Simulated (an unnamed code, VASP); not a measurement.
# Zr3BiF15 (C2/c): VASP beside the unnamed code, part 2 of 2

Wanted: the spread between two codes on one cell, functional and k mesh. Of the first pair: The structure shown is the start of the unnamed-code relaxation below; VASP solves that cell, so the two are compared at the walk's first step.

VASP 6.6.1 and the unnamed code.

So far. Step 3 (VASP: single point, PBEsol, start cell, pair 1): The run ends at a pressure of -0.52 GPa, with forces up to 0.13 eV/Å.

## (4) Comparison

Known differences besides the potentials themselves: the cutoff is 420 eV in the unnamed code and 520 eV in VASP (PREC = Accurate, projectors in real space); the unnamed code makes its cores anew for this functional, VASP keeps those of its PBE data sets. Total energies have different zeros and are not compared.

Forces on 7 of the 38 atoms, those with the largest forces and the largest differences (eV/Å; atoms numbered as in POSCAR):

```
atom         unnamed x, y, z            VASP x, y, z
 F16   -0.017, -0.027, 0.204   -0.005, -0.018, 0.128
 F19    -0.017, 0.027, 0.204    -0.005, 0.018, 0.128
 F22    0.017, 0.027, -0.204    0.005, 0.018, -0.128
 F25   0.017, -0.027, -0.204   0.005, -0.018, -0.128
 F28    0.152, -0.113, 0.040    0.104, -0.075, 0.032
 F31     0.152, 0.113, 0.040     0.104, 0.075, 0.032
 F37  -0.152, -0.113, -0.040  -0.104, -0.075, -0.032
```

The forces differ by 28 meV/Å r.m.s., which is 51.5 % of the r.m.s. force of 0.055 eV/Å (both taken over all components).

## (5) the unnamed code: relaxation, PBEsol

This run makes the geometry at which the two programs are then compared. The cell compared in this pair holds 517.91 Å³, against 514.82 Å³ for the pair before.

The structure compared here is the end of the unnamed-code relaxation.

This is the run of step 2 again, met here at its other cell.

## (6) VASP: single point, PBEsol, relaxed cell, pair 2

The same cell, functional, mesh and smearing now go to VASP, with its own data sets.

File INCAR:

```
SYSTEM = Zr3BiF15
PREC = Accurate
ENCUT = 600
EDIFF = 1E-06
NELM = 120
ISMEAR = -1
SIGMA = 0.01
LREAL = Auto
ALGO = Normal
GGA = PS
NBANDS = 184
LASPH = .TRUE.
LORBIT = 11
LWAVE = .FALSE.
LCHARG = .FALSE.
ISIF = 2
GGA_COMPAT = .FALSE.
EFERMI = MIDGAP
KPAR = 4
```

File POSCAR:

```
Zr3BiF15
1.0
    5.3069283677     -6.2208946148     -0.0261536921
    5.3069283677      6.2208946148     -0.0261536921
   -2.2905886068      0.0000000000      7.8551055799
Zr Bi F
6 2 30
Direct
    0.2431766598      0.7568233402      0.7500000000
    0.7568233402      0.2431766598      0.2500000000
    0.6783110932      0.7385757276      0.3266973364
    0.2614242724      0.3216889068      0.1733026636
    0.3216889068      0.2614242724      0.6733026636
    0.7385757276      0.6783110932      0.8266973364
    0.8214220993      0.1785779007      0.7500000000
    0.1785779007      0.8214220993      0.2500000000
    0.5322909563      0.4677090437      0.7500000000
    0.9462189202      0.7499219788      0.0247317188
    0.2500780212      0.0537810798      0.4752682812
    0.0537810798      0.2500780212      0.9752682812
    0.7499219788      0.9462189202      0.5247317188
    0.4677090437      0.5322909563      0.2500000000
    0.4988954513      0.2264640804      0.2150006183
    0.7193075726      0.2354899033      0.0014065221
    0.7288887877      0.9919533794      0.2223997715
    0.9919533794      0.7288887877      0.7223997715
    0.2354899033      0.7193075726      0.5014065221
    0.2264640804      0.4988954513      0.7150006183
    0.5011045487      0.7735359196      0.7849993817
    0.2806924274      0.7645100967      0.9985934779
    0.2711112123      0.0080466206      0.7776002285
    0.0080466206      0.2711112123      0.2776002285
    0.7645100967      0.2806924274      0.4985934779
    0.7735359196      0.5011045487      0.2849993817
    0.1559152139      0.5302104703      0.1841359637
    0.0681863895      0.1989636441      0.6468325457
    0.6793820392      0.6509053244      0.5580204653
    0.6509053244      0.6793820392      0.0580204653
    0.1989636441      0.0681863895      0.1468325457
    0.5302104703      0.1559152139      0.6841359637
    0.8440847861      0.4697895297      0.8158640363
    0.9318136105      0.8010363559      0.3531674543
    0.3206179608      0.3490946756      0.4419795347
    0.3490946756      0.3206179608      0.9419795347
    0.8010363559      0.9318136105      0.8531674543
    0.4697895297      0.8440847861      0.3158640363
```

File KPOINTS:

```
Automatic mesh
0
Gamma
4 4 4
0 0 0
```

The projector-augmented-wave data sets are Zr_sv, Bi_d and F (PBE family, release 64).

Run with:

```console
> mpirun -np 4 vasp_std
```

Numbers of over 12 decimals in the logs are rounded to 6 here.

The log of the run:

```text
[banner, memory and clock lines left out]
running    4 mpi-ranks, on    1 nodes
[...]
[... a notice as in an earlier step ...]

 LDA part: xc-table for (Slater+PW92), standard interpolation
 POSCAR, INCAR and KPOINTS ok, starting setup
[...]
entering main loop
       N       E                     dE             d eps       ncg     rms          rms(c)
DAV:   1     0.400613295365E+04    0.40061E+04   -0.18539E+05  8864   0.198E+03
DAV:   2     0.230067826058E+03   -0.37761E+04   -0.36259E+04  9680   0.533E+02
DAV:   3    -0.250531388197E+03   -0.48060E+03   -0.47220E+03  9936   0.202E+02
DAV:   4    -0.283000206757E+03   -0.32469E+02   -0.32315E+02 13432   0.521E+01
[...]
DAV:  14    -0.253224561937E+03    0.38457E-04   -0.56966E-04 10992   0.897E-02    0.145E-02
DAV:  15    -0.253224567467E+03   -0.55295E-05   -0.49388E-05 10456   0.286E-02    0.124E-02
DAV:  16    -0.253224567581E+03   -0.11458E-06   -0.86717E-06  8584   0.136E-02
   1 F= -.25322457E+03 E0= -.25322457E+03  d E =0.000000E+00
```

Parts of OUTCAR (step 6):

```text
  Total        0.0615096      0.1690448      0.0651322      0.0000000      0.0000000      0.1499301
  in kB        0.1902829      0.5229486      0.2014897      0.0000000      0.0000000      0.4638163
  external PRESSURE =       0.3049070 kB  Pullay stress =       0.0000000 kB

 POSITION                                       TOTAL-FORCE (eV/Angst)
 -----------------------------------------------------------------------------------
      3.58899      3.19534      5.86518         0.000000     -0.036162      0.000000
      4.73428     -3.19534      1.93762        -0.000000      0.036162      0.000000
      6.77099      0.37490      2.52919        -0.024144     -0.016117     -0.029263
      2.69757      0.37490      1.34606         0.024144     -0.016117      0.029263
      1.55228     -0.37490      5.27361         0.024144      0.016117      0.029263
      5.62569     -0.37490      6.45674        -0.024144      0.016117     -0.029263
      3.58899     -3.99907      5.86518         0.000000      0.000063      0.000000
      4.73428      3.99907      1.93762         0.000000     -0.000063      0.000000
      3.58899     -0.40176      5.86518         0.000000     -0.001282      0.000000
      8.94465     -1.22114      0.14991         0.023785     -0.020690      0.032987
      0.52391     -1.22114      3.72534        -0.023785     -0.020690     -0.032987
     -0.62138      1.22114      7.65289        -0.023785      0.020690     -0.032987
      7.79935      1.22114      4.07746         0.023785      0.020690      0.032987
      4.73428      0.40176      1.93762         0.000000      0.001282      0.000000
[...]
-----------------------------------------------------------------------------------
    total drift:                               -0.000000     -0.000000      0.000000

  FREE ENERGIE OF THE ION-ELECTRON SYSTEM (eV)
  ---------------------------------------------------
  free  energy   TOTEN  =      -253.2245675813 eV

  energy  without entropy=     -253.2245675813  energy(sigma->0) =     -253.22456758

[... 1 part as in an earlier step ...]

[... 2 further parts left out ...]
[key lines of the parts left out:]
E-fermi :   2.9681
```

The run ends at a pressure of 0.03 GPa, with forces up to 0.083 eV/Å.

## (7) Side by side

What differs besides the data sets and the points named for the pairs above, as far as they apply: the cutoff is 420 eV in the unnamed code and 600 eV in VASP (PREC = Accurate, projectors in real space); the unnamed code's pressure holds a Pulay correction, VASP's none. Total energies have different zeros and are not compared.

Compared:

```
              quantity  unnamed  VASP  difference
        pressure (GPa)    0.00   0.03       -0.03
gap on the k mesh (eV)   5.387  5.385      +0.002
```

Forces on 7 of the 38 atoms, those with the largest forces and the largest differences (eV/Å; atoms numbered as in POSCAR):

```
atom        unnamed x, y, z            VASP x, y, z
 F16   -0.002, 0.000, 0.004    0.011, 0.006, -0.068
 F17   0.002, 0.001, -0.002  -0.059, -0.058, -0.007
 F18  0.002, -0.001, -0.002   -0.059, 0.058, -0.007
 F19   -0.002, 0.000, 0.004   0.011, -0.006, -0.068
 F23  -0.002, -0.001, 0.002     0.059, 0.058, 0.007
 F24   -0.002, 0.001, 0.002    0.059, -0.058, 0.007
 F25   0.002, 0.000, -0.004    -0.011, 0.006, 0.068
```

The forces differ by 30 meV/Å r.m.s., where the r.m.s. force is 0.002 eV/Å in the unnamed code and 0.029 eV/Å in VASP: the atoms lie near their places of rest in the unnamed code, so a percentage would say little (all taken over all components). A gap on the mesh is an upper bound, since the band edges may lie between its points; neither run holds spin-orbit coupling, which can move the band edges of a compound of Bi.

## (8) Results

- r.m.s. force difference (single point, PBEsol, start cell, pair 1): 28 meV/Å
- r.m.s. force difference (single point, PBEsol, relaxed cell, pair 2): 30 meV/Å

In words: The r.m.s. force difference is 30 meV/Å (single point, PBEsol, relaxed cell, pair 2), beyond the 12 meV/Å picked in this series as the mark of a large difference. What causes the difference of the single point, PBEsol, start cell, pair 1 pair stays open here. What causes the difference of the single point, PBEsol, relaxed cell, pair 2 pair stays open here. Such differences can come from data sets, numerical settings and the points named under the comparisons, not from the functional's error against experiment.

[Lines on the potential files, build, host, timing and source positions are cut from VASP's logs without a mark.]

[Logs are printed without paths, hosts, clocks, repeated set-up lines and the standing remarks that a program may print on its own settings, such as how far it seeks lower states.]

[Hosts, paths, dates, database ids (printed as entryN), source tags and the programs' standing remarks are cut or masked in the printed files.]

[VASP runs that did not converge can be left out without a line of their own.]
